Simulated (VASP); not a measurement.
# K2LiAlH6 (Fm-3m) in VASP: further runs, part 2 of 2

VASP 6.6.1.

### 4 Single point, PBEsol (12.16 Å³/atom)

This run uses another cell than the first one, of 12.16 Å³/atom.

Input file INCAR:

```
SYSTEM = K2LiAlH6
PREC = Accurate ; ENCUT = 520
EDIFF = 1E-7 ; ISMEAR = 0
SIGMA = 0.02 ; LREAL = .FALSE.
LASPH = .TRUE. ; NELM = 100
ALGO = Normal ; ISIF = 2
LWAVE = .FALSE. ; LCHARG = .FALSE.
GGA = PS ; NBANDS = 26
```

Input file KPOINTS:

```
Automatic mesh
0
G
  6 6 6
  0 0 0
```

Input file POSCAR:

```
K2LiAlH6
1.0
    0.0000000000      3.9317717440      3.9317717440
    3.9317717440      0.0000000000      3.9317717440
    3.9317717440      3.9317717440      0.0000000000
K Li Al H
2 1 1 6
Direct
    0.7500000000      0.7500000000      0.7500000000
    0.2500000000      0.2500000000      0.2500000000
    0.5000000000      0.5000000000      0.5000000000
    0.0000000000      0.0000000000      0.0000000000
    0.7715502871      0.2284497129      0.2284497129
    0.7715502871      0.2284497129      0.7715502871
    0.2284497129      0.7715502871      0.7715502871
    0.2284497129      0.7715502871      0.2284497129
    0.2284497129      0.2284497129      0.7715502871
    0.7715502871      0.7715502871      0.2284497129
```

On the command line:

```bash
$ cat potpaw_PBE.64/K_sv/POTCAR potpaw_PBE.64/Li_sv/POTCAR potpaw_PBE.64/Al/POTCAR potpaw_PBE.64/H/POTCAR > POTCAR
$ mpirun -np 1 vasp_std > vasp.out
```

Run time: 39 s. Hardware: 1 thread of AMD EPYC 9R45 (Zen 5), shared host; peak memory 0.24 GiB.

The run converged. Its results:

- Free energy: -30.9311 eV
- Band gap on the k mesh: 2.19 eV (least direct gap 2.70 eV)

Levels at points of the mesh, in eV from the valence-band top:
```tsv
k point	band 13	band 14	band 15	band 16	band 17	band 18
(0.00, 0.00, 0.00)	-2.79	-0.51	-0.51	2.19	5.19	5.19
(0.50, 0.00, 0.00)	-2.31	-1.12	-1.12	3.04	4.04	5.96
(0.50, 0.50, 0.00)	-2.58	-2.13	0.00	3.53	4.85	4.85
```

Caveat: the cutoff is under 1.25 times the usual one of these potentials, so pressure, stress and relaxed cells hold a basis-set (Pulay) error; the PAW data sets were made with another functional, which shifts forces and pressure a little.

### 5 Single point, PBEsol (12.61 Å³/atom)

This run uses another cell than the first one, of 12.61 Å³/atom.

Input file INCAR:

```
PREC     = Accurate       # precision mode
ENCUT    = 520            # plane-wave cutoff, eV
EDIFF    = 1E-7           # SCF threshold, eV
ISMEAR   = 0              # smearing method
SIGMA    = 0.02           # smearing width, eV
LREAL    = False          # projectors in reciprocal space
LASPH    = True           # aspherical terms in the spheres
NELM     = 100            # most SCF steps
ALGO     = Normal         # electronic algorithm
ISIF     = 2              # what is computed and relaxed
LWAVE    = False          # write WAVECAR
LCHARG   = True           # write CHGCAR
GGA      = PS             # functional
LELF     = True           # ELF
LVHAR    = True         
NBANDS   = 26             # bands
```

Input file KPOINTS:

```
Automatic mesh
0
Gamma
  6 6 6
```

Input file POSCAR:

```
K2LiAlH6
1.0
    0.0000000000      3.9806186236      3.9806186236
    3.9806186236      0.0000000000      3.9806186236
    3.9806186236      3.9806186236      0.0000000000
K Li Al H
2 1 1 6
Direct
    0.7500000000      0.7500000000      0.7500000000
    0.2500000000      0.2500000000      0.2500000000
    0.5000000000      0.5000000000      0.5000000000
    0.0000000000      0.0000000000      0.0000000000
    0.7733375146      0.2266624854      0.2266624854
    0.7733375146      0.2266624854      0.7733375146
    0.2266624854      0.7733375146      0.7733375146
    0.2266624854      0.7733375146      0.2266624854
    0.2266624854      0.2266624854      0.7733375146
    0.7733375146      0.7733375146      0.2266624854
```

Potentials or basis: VASP PAW PBE potentials, release 64 (K_sv, Li_sv, Al, H).

On the command line:

```bash
$ cat potpaw_PBE.64/K_sv/POTCAR potpaw_PBE.64/Li_sv/POTCAR potpaw_PBE.64/Al/POTCAR potpaw_PBE.64/H/POTCAR > POTCAR
$ mpirun -np 1 vasp_std > vasp.out
```

OUTCAR:

```text
PREC = Accurate
   ENCUT = 520
   EDIFF = 1E-7
   ISMEAR = 0
   LREAL = False
   LASPH = True
   NELM = 100
   ISIF = 2
   GGA = PS

 ion  position               nearest neighbor table
   1  0.750  0.750  0.750-   4 3.45   4 3.45   4 3.45   4 3.45
   2  0.250  0.250  0.250-   4 3.45   4 3.45   4 3.45   4 3.45
   3  0.500  0.500  0.500-
   4  0.000  0.000  0.000-   5 1.80   6 1.80   7 1.80   8 1.80   9 1.80  10 1.80   1 3.45   1 3.45
                             1 3.45   2 3.45   1 3.45   2 3.45   2 3.45   2 3.45
   5  0.773  0.227  0.227-   4 1.80
[... 675 lines left out ...]
  in kB      -25.3573386    -25.3573386    -25.3573386     -0.0000000      0.0000000     -0.0000000
  external PRESSURE =     -25.3573386 kB  Pullay stress =       0.0000000 kB

 VOLUME and BASIS-vectors are now :
 -----------------------------------------------------------------------------
  energy-cutoff  :      520.00
  volume of cell :      126.15
      direct lattice vectors                 reciprocal lattice vectors
     0.000000000  3.980618624  3.980618624    -0.125608617  0.125608617  0.125608617
     3.980618624  0.000000000  3.980618624     0.125608617 -0.125608617  0.125608617
     3.980618624  3.980618624  0.000000000     0.125608617  0.125608617 -0.125608617

 POSITION                                       TOTAL-FORCE (eV/Angst)
 -----------------------------------------------------------------------------------
      5.97093      5.97093      5.97093         0.000000      0.000000      0.000000
      1.99031      1.99031      1.99031         0.000000      0.000000     -0.000000
      3.98062      3.98062      3.98062         0.000000      0.000000      0.000000
      0.00000      0.00000      0.00000         0.000000      0.000000      0.000000
      1.80451      3.98062      3.98062        -0.000447      0.000000      0.000000
      3.98062      6.15672      3.98062         0.000000      0.000447      0.000000
      6.15672      3.98062      3.98062         0.000447      0.000000      0.000000
      3.98062      1.80451      3.98062         0.000000     -0.000447      0.000000
      3.98062      3.98062      1.80451         0.000000      0.000000     -0.000447
      3.98062      3.98062      6.15672         0.000000      0.000000      0.000447
 -----------------------------------------------------------------------------------
    total drift:                               -0.000000     -0.000000      0.000000

  FREE ENERGIE OF THE ION-ELECTRON SYSTEM (eV)
  ---------------------------------------------------
  free  energy   TOTEN  =       -30.8737130617 eV

  energy  without entropy=      -30.8737130617  energy(sigma->0) =      -30.87371306
```

OSZICAR:

```text
N       E                     dE             d eps       ncg     rms          rms(c)
DAV:   1     0.160828456138E+03    0.16083E+03   -0.12615E+04   832   0.102E+03
DAV:   2    -0.174023612873E+02   -0.17823E+03   -0.17039E+03   960   0.286E+02
DAV:   3    -0.320509404532E+02   -0.14649E+02   -0.14567E+02  1440   0.618E+01
DAV:   4    -0.328763614604E+02   -0.82542E+00   -0.82116E+00  1142   0.129E+01
DAV:   5    -0.329145860338E+02   -0.38225E-01   -0.38221E-01  1252   0.229E+00    0.812E+00
DAV:   6    -0.313683725791E+02    0.15462E+01   -0.86580E-01   970   0.463E+00    0.515E+00
DAV:   7    -0.308513791065E+02    0.51699E+00   -0.13821E+00   986   0.485E+00    0.246E+00
DAV:   8    -0.308774535127E+02   -0.26074E-01   -0.20000E-01  1192   0.248E+00    0.766E-01
DAV:   9    -0.308733216534E+02    0.41319E-02   -0.62633E-03  1124   0.499E-01    0.252E-01
DAV:  10    -0.308736895423E+02   -0.36789E-03   -0.18404E-03  1214   0.188E-01    0.281E-02
DAV:  11    -0.308737103007E+02   -0.20758E-04   -0.12103E-04  1294   0.484E-02    0.177E-02
DAV:  12    -0.308737121021E+02   -0.18014E-05   -0.41226E-06  1198   0.109E-02    0.911E-03
DAV:  13    -0.308737130719E+02   -0.96973E-06   -0.19200E-06  1188   0.682E-03    0.127E-03
DAV:  14    -0.308737130617E+02    0.10135E-07   -0.19444E-07   988   0.224E-03
   1 F= -.30873713E+02 E0= -.30873713E+02  d E =-.720532E-22
```

It took 43 s on 1 thread of AMD EPYC 9R45 (Zen 5), shared host; peak memory 0.25 GiB.

Results:

```
Free energy            : -30.8737 eV
Band gap on the k mesh : 2.09 eV (least direct gap 2.57 eV)
```

Levels at points of the mesh, in eV from the valence-band top:
```csv
k point,band 12,band 13,band 14,band 15,band 16,band 17,band 18,band 19
"(0.00, 0.00, 0.00)",-2.72,-2.72,-0.48,-0.48,2.09,5.10,5.10,5.10
"(0.50, 0.00, 0.00)",-2.28,-2.28,-1.06,-1.06,2.99,3.98,5.91,5.91
"(0.50, 0.50, 0.00)",-2.55,-2.55,-2.05,0.00,3.51,4.82,4.82,5.71
```

Caveat: the cutoff is under 1.25 times the usual one of these potentials, so pressure, stress and relaxed cells hold a basis-set (Pulay) error; the PAW data sets were made with another functional, which shifts forces and pressure a little.

### 6 The runs side by side

```csv
cell,gap on the mesh (eV)
"a = 5.398 Å, angles 60.0°, 10 atoms, atomic positions A",2.42
"a = 5.507 Å, angles 60.0°, 10 atoms, atomic positions B",2.26
"a = 5.560 Å, angles 60.0°, 10 atoms, atomic positions C",2.19
"a = 5.629 Å, angles 60.0°, 10 atoms, atomic positions D",2.09
```

Alike in all rows: task single point; level PBEsol; potentials or basis VASP PAW PBE potentials, release 64 (K_sv, Li_sv, Al, H); no spin polarisation; k mesh 6 × 6 × 6; cutoff (eV) 520; smearing gaussian 0.02 eV.

Caveats: the cutoff is under 1.25 times the usual one of these potentials, so pressure, stress and relaxed cells hold a basis-set (Pulay) error; the PAW data sets were made with another functional, which shifts forces and pressure a little.

Total energies depend on the potentials used, so only differences within one code and one set of settings carry meaning.
